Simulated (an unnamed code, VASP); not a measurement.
# NaTiS2 in two plane-wave programs, part 2 of 2

Aim: how closely do two programs agree when they are given the same cell, functional and k mesh? The cell is taken from a series of runs on this material, whose earlier steps may have relaxed, scaled, displaced or heated it; both programs get it as it stands.

VASP 6.6.1 and the unnamed code.

So far: The starting structure; the unnamed code: single point, PBEsol, spin-orbit coupling.

## (3) VASP: single point, PBEsol, spin-orbit coupling

Level of this step: PBEsol, spin-orbit coupling, spin-polarised from a ferromagnetic start; plane waves and PAW (Na_pv, Ti_sv, S) (VASP).

The same cell, functional, mesh and smearing now go to VASP, with its own data sets and cutoff.

Lines of VASP's logs that name or quote its potential files are left out.

INCAR

```
SYSTEM = NaTiS2
PREC = Accurate
ENCUT = 400
EDIFF = 1E-06
NELM = 100
ISMEAR = -1
SIGMA = 0.05
LREAL = .FALSE.
ALGO = Normal
GGA = PS
LNONCOLLINEAR = .TRUE.
MAGMOM = 0 0 0 -0 -0 0.32 -0 -0 0.03 0 -0 0.03
NBANDS = 42
GGA_COMPAT = .FALSE.
LASPH = .TRUE.
LSORBIT = .TRUE.
LORBMOM = .TRUE.
ISYM = -1
LMAXMIX = 4
LORBIT = 11
LWAVE = .FALSE.
LCHARG = .FALSE.
KPAR = 2
ISIF = 2
```

POSCAR

```
NaTiS2
1.0
    1.7345000000      1.0014140419      6.8600000000
   -1.7345000000      1.0014140419      6.8600000000
    0.0000000000     -2.0028280838      6.8600000000
Na Ti S
1 1 2
Direct
    0.5000000000      0.5000000000      0.5000000000
    0.0000000000      0.0000000000      0.0000000000
    0.2740000000      0.2740000000      0.2740000000
    0.7260000000      0.7260000000      0.7260000000
```

KPOINTS

```
Automatic mesh
0
Gamma
6 6 6
0 0 0
```

PAW data sets: Na_pv, Ti_sv and S (PBE family, release 64).

Started as:

```sh
$ mpirun -np 2 vasp_ncl
```

Numbers of over 12 decimals in the logs are rounded to 6 here.

The program printed:

```text
[banner, memory and clock lines left out]
running    2 mpi-ranks, on    1 nodes
 distrk:  each k-point on    1 cores,    2 groups
 distr:  one band on    1 cores,    1 groups

 POSCAR found type information on POSCAR NaTiS
 POSCAR found :  3 types and       4 ions
|                                                                             |
|               ----> ADVICE to this user running VASP <----                  |
|                                                                             |
|     You enforced a specific xc type in the INCAR file but a different       |
|     [... a line on the potential file left out ...]
|     I HOPE YOU KNOW WHAT YOU ARE DOING!                                     |
|                                                                             |

 LDA part: xc-table for (Slater+PW92), standard interpolation
 POSCAR, INCAR and KPOINTS ok, starting setup
 FFT: planning ... GRIDC
 FFT: planning ... GRID_SOFT
 FFT: planning ... GRID
 WAVECAR not read
 entering main loop
       N       E                     dE             d eps       ncg     rms          rms(c)
DAV:   1     0.336472301321E+03    0.33647E+03   -0.12814E+04 18170   0.137E+03
DAV:   2     0.219597061971E+02   -0.31451E+03   -0.30107E+03 18416   0.425E+02
DAV:   3    -0.228129794727E+02   -0.44773E+02   -0.43212E+02 26422   0.156E+02
DAV:   4    -0.261259781708E+02   -0.33130E+01   -0.32849E+01 26980   0.381E+01
DAV:   5    -0.263317405760E+02   -0.20576E+00   -0.20549E+00 26182   0.738E+00    0.157E+01
DAV:   6    -0.237769744337E+02    0.25548E+01   -0.12611E+01 25420   0.361E+01    0.717E+00
DAV:   7    -0.235768789450E+02    0.20010E+00   -0.28194E+00 23928   0.167E+01    0.555E+00
DAV:   8    -0.235128776938E+02    0.64001E-01   -0.40641E-01 25326   0.637E+00    0.999E-01
DAV:   9    -0.235098527129E+02    0.30250E-02   -0.53945E-02 23324   0.234E+00    0.541E-01
DAV:  10    -0.235100459708E+02   -0.19326E-03   -0.48810E-03 24310   0.526E-01    0.301E-01
DAV:  11    -0.235102574281E+02   -0.21146E-03   -0.14840E-03 21700   0.305E-01    0.200E-01
DAV:  12    -0.235101788225E+02    0.78606E-04   -0.20721E-04 22424   0.126E-01    0.771E-02
DAV:  13    -0.235101769512E+02    0.18713E-05   -0.54753E-05 26720   0.525E-02    0.251E-02
DAV:  14    -0.235101822151E+02   -0.52639E-05   -0.13869E-05 20010   0.371E-02    0.136E-02
DAV:  15    -0.235101824783E+02   -0.26317E-06   -0.16386E-06 19048   0.993E-03
   1 F= -.23510182E+02 E0= -.23497608E+02  d E =-.251497E-01  mag=     0.0050     0.0010     0.1759
```

OUTCAR, selected parts (step 3):

```text
ion  position               nearest neighbor table
   1  0.500  0.500  0.500-
   2  0.000  0.000  0.000-   4 2.35   3 2.35   4 2.35   4 2.35   3 2.35   3 2.35
   3  0.274  0.274  0.274-   2 2.35   2 2.35   2 2.35
   4  0.726  0.726  0.726-   2 2.35   2 2.35   2 2.35

 Found    216 irreducible k-points:

   k-points           NKPTS =    216   k-points in BZ     NKDIM =    216   number of bands    NBANDS=     42

   dimension x,y,z NGX =    48 NGY =   48 NGZ =   48
   dimension x,y,z NGXF=    96 NGYF=   96 NGZF=   96

   ENCUT  =  400.0 eV  29.40 Ry    5.42 a.u.  11.65 11.65 11.65*2*pi/ulx,y,z

   NELECT =      31.0000    total number of electrons

 k-points in reciprocal lattice and weights: Automatic mesh
   0.00000000  0.00000000  0.00000000       0.005
   0.16666667 -0.00000000  0.00000000       0.005
   0.33333333 -0.00000000  0.00000000       0.005
   0.50000000 -0.00000000 -0.00000000       0.005
  -0.33333333  0.00000000  0.00000000       0.005
  -0.16666667  0.00000000 -0.00000000       0.005
  -0.00000000  0.16666667  0.00000000       0.005
   0.16666667  0.16666667  0.00000000       0.005
   0.33333333  0.16666667  0.00000000       0.005
[...]
-0.33333333 -0.16666667 -0.16666667       0.005
  -0.16666667 -0.16666667 -0.16666667       0.005

 average (electrostatic) potential at core
       1 -44.2505       2 -74.9815       3 -85.7344       4 -85.7344

 E-fermi :   6.4141

 k-point     1 :       0.0000    0.0000    0.0000
  band No.  band energies     occupation
    ...
     30       5.0645      1.00000
     31       6.1903      0.98875
     32       6.1946      0.98774
     33       6.3119      0.88525
     34       6.3173      0.87383
     35       6.4196      0.47254
     36       6.5207      0.10604
     37       8.6371      0.00000
     38       8.7128      0.00000
     39       9.7755      0.00000
    ...

 k-point     2 :       0.1667   -0.0000    0.0000
  band No.  band energies     occupation
    ...
     27       4.2029      1.00000
     28       4.2312      1.00000
     29       4.3986      1.00000
     30       4.4086      1.00000
     31       6.3092      0.89062
     32       6.4258      0.44170
     33       6.8428      0.00019
     34       6.9394      0.00003
     35       6.9658      0.00002
     36       7.0699      0.00000
    ...

 k-point     3 :       0.3333   -0.0000    0.0000
  band No.  band energies     occupation
    ...
     28       3.4903      1.00000
     29       3.7704      1.00000
     30       3.7881      1.00000
     31       6.0946      0.99832
     32       6.2079      0.98408
     33       7.3162      0.00000
     34       7.4300      0.00000
     35       7.6049      0.00000
     36       7.7388      0.00000
     37       8.3817      0.00000
    ...

  Total        3.7295483      3.7295432      3.7366285      0.0000070      0.0000000      0.0000129
  in kB       83.5802117     83.5800992     83.7388817      0.0001569      0.0000011      0.0002898
  external PRESSURE =      83.6330642 kB  Pullay stress =       0.0000000 kB

  energy-cutoff  :      400.00
  volume of cell :       71.49
      direct lattice vectors                 reciprocal lattice vectors
     1.734500000  1.001414042  6.860000000     0.288267512  0.166431326  0.048590865
    -1.734500000  1.001414042  6.860000000    -0.288267512  0.166431326  0.048590865
     0.000000000 -2.002828084  6.860000000     0.000000000 -0.332862652  0.048590865

 POSITION                                       TOTAL-FORCE (eV/Angst)
 -----------------------------------------------------------------------------------
      0.00000      0.00000     10.29000        -0.000001     -0.000002     -0.000001
      0.00000      0.00000      0.00000        -0.000003      0.000000     -0.000003
      0.00000      0.00000      5.63892         0.000001     -0.000003     -2.939671
      0.00000      0.00000     14.94108         0.000004      0.000005      2.939676
 -----------------------------------------------------------------------------------
    total drift:                                0.000005      0.000006      0.000005

  FREE ENERGIE OF THE ION-ELECTRON SYSTEM (eV)
  ---------------------------------------------------
  free  energy   TOTEN  =       -23.5101824783 eV

  energy  without entropy=      -23.4850327310  energy(sigma->0) =      -23.49760760

 orbital moment (x)

 # of ion     p       d       tot
 ----------------------------------------
  1         0.000   0.000   0.000
  2        -0.000  -0.000  -0.000
  3        -0.000   0.000  -0.000
  4        -0.000   0.000  -0.000
 ----------------------------------------
           -0.000  -0.000  -0.000

 orbital moment (y)

 # of ion     p       d       tot
 ----------------------------------------
  1        -0.000   0.000  -0.000
  2        -0.000  -0.000  -0.000
  3        -0.000   0.000  -0.000
  4        -0.000   0.000  -0.000
 ----------------------------------------
           -0.000  -0.000  -0.000

 orbital moment (z)

 # of ion     p       d       tot
 ----------------------------------------
  1        -0.000   0.000  -0.000
  2        -0.000  -0.001  -0.001
  3        -0.000   0.000  -0.000
  4        -0.000   0.000  -0.000
 ----------------------------------------
           -0.000  -0.001  -0.001

 Spin-Orbit-Coupling matrix elements
 Ion:    1  E_soc:     -0.0007297
 Ion:    2  E_soc:     -0.0109350
 Ion:    3  E_soc:     -0.0017798
 Ion:    4  E_soc:     -0.0017798

 total charge
# of ion       s       p       d       tot
------------------------------------------
    1        0.052   5.978   0.000   6.030
    2        2.201   6.213   2.000  10.415
    3        1.324   2.469   0.000   3.794
    4        1.324   2.469   0.000   3.794
--------------------------------------------------
tot          4.902  17.130   2.000  24.032

 magnetization (x)
# of ion       s       p       d       tot
------------------------------------------
    1        0.000   0.000   0.000   0.000
    2        0.000   0.000   0.004   0.004
    3       -0.000  -0.000   0.000  -0.000
    4       -0.000  -0.000   0.000  -0.000
--------------------------------------------------
tot          0.000  -0.000   0.004   0.004

 magnetization (y)
# of ion       s       p       d       tot
------------------------------------------
    1        0.000   0.000   0.000   0.000
    2        0.000   0.000   0.001   0.001
    3       -0.000  -0.000   0.000  -0.000
    4       -0.000  -0.000   0.000  -0.000
--------------------------------------------------
tot          0.000  -0.000   0.001   0.001

 magnetization (z)
# of ion       s       p       d       tot
------------------------------------------
    1        0.001   0.000   0.000   0.001
    2        0.002   0.002   0.124   0.128
    3       -0.000  -0.001   0.000  -0.002
    4       -0.000  -0.001   0.000  -0.002
--------------------------------------------------
tot          0.003  -0.001   0.124   0.126

[... 3 further parts left out ...]
```

The run ends at a pressure of 8.36 GPa, with forces up to 2.9 eV/Å.

## (4) Comparison

Known differences besides the potentials themselves: VASP starts from the moments at which the unnamed code ended; spin-orbit coupling enters by fully relativistic files in the unnamed code and inside the spheres in VASP; the data sets hold 33 valence electrons in the unnamed code (NC_fr files) and 31 in VASP; the cutoff is 840 eV in the unnamed code and 400 eV in VASP; site moments are counted in spheres of each program's own size. Total energies have different zeros and are not compared.

Compared:

```
                quantity  unnamed  VASP  difference
moment on Ti2, size (μB)    0.32  0.13       +0.20
```

By their total or site moments the two runs ended in different magnetic states; the other differences may follow from that, so they don't measure the programs' precision.

## (5) Outcome

- difference in moment on Ti2, size (single point, PBEsol, spin-orbit coupling): 0.20 μB

The difference in moment on Ti2, size is 0.20 μB (single point, PBEsol, spin-orbit coupling). The runs of the single point, PBEsol, spin-orbit coupling pair ended with unlike moments, so it says little about numerical agreement. What causes the difference of the single point, PBEsol, spin-orbit coupling pair stays open here. How closely two codes agree says nothing of how well the functional describes the real material.

[Lines on the potential files, build, host, timing and source positions are cut from VASP's logs without a mark.]

[Logs are printed without paths, hosts, clocks, repeated set-up lines and the standing remarks that a program may print on its own settings, such as how far it seeks lower states.]

[Hosts, paths, dates, database ids (printed as entryN), source tags and the programs' standing remarks are cut or masked in the printed files.]
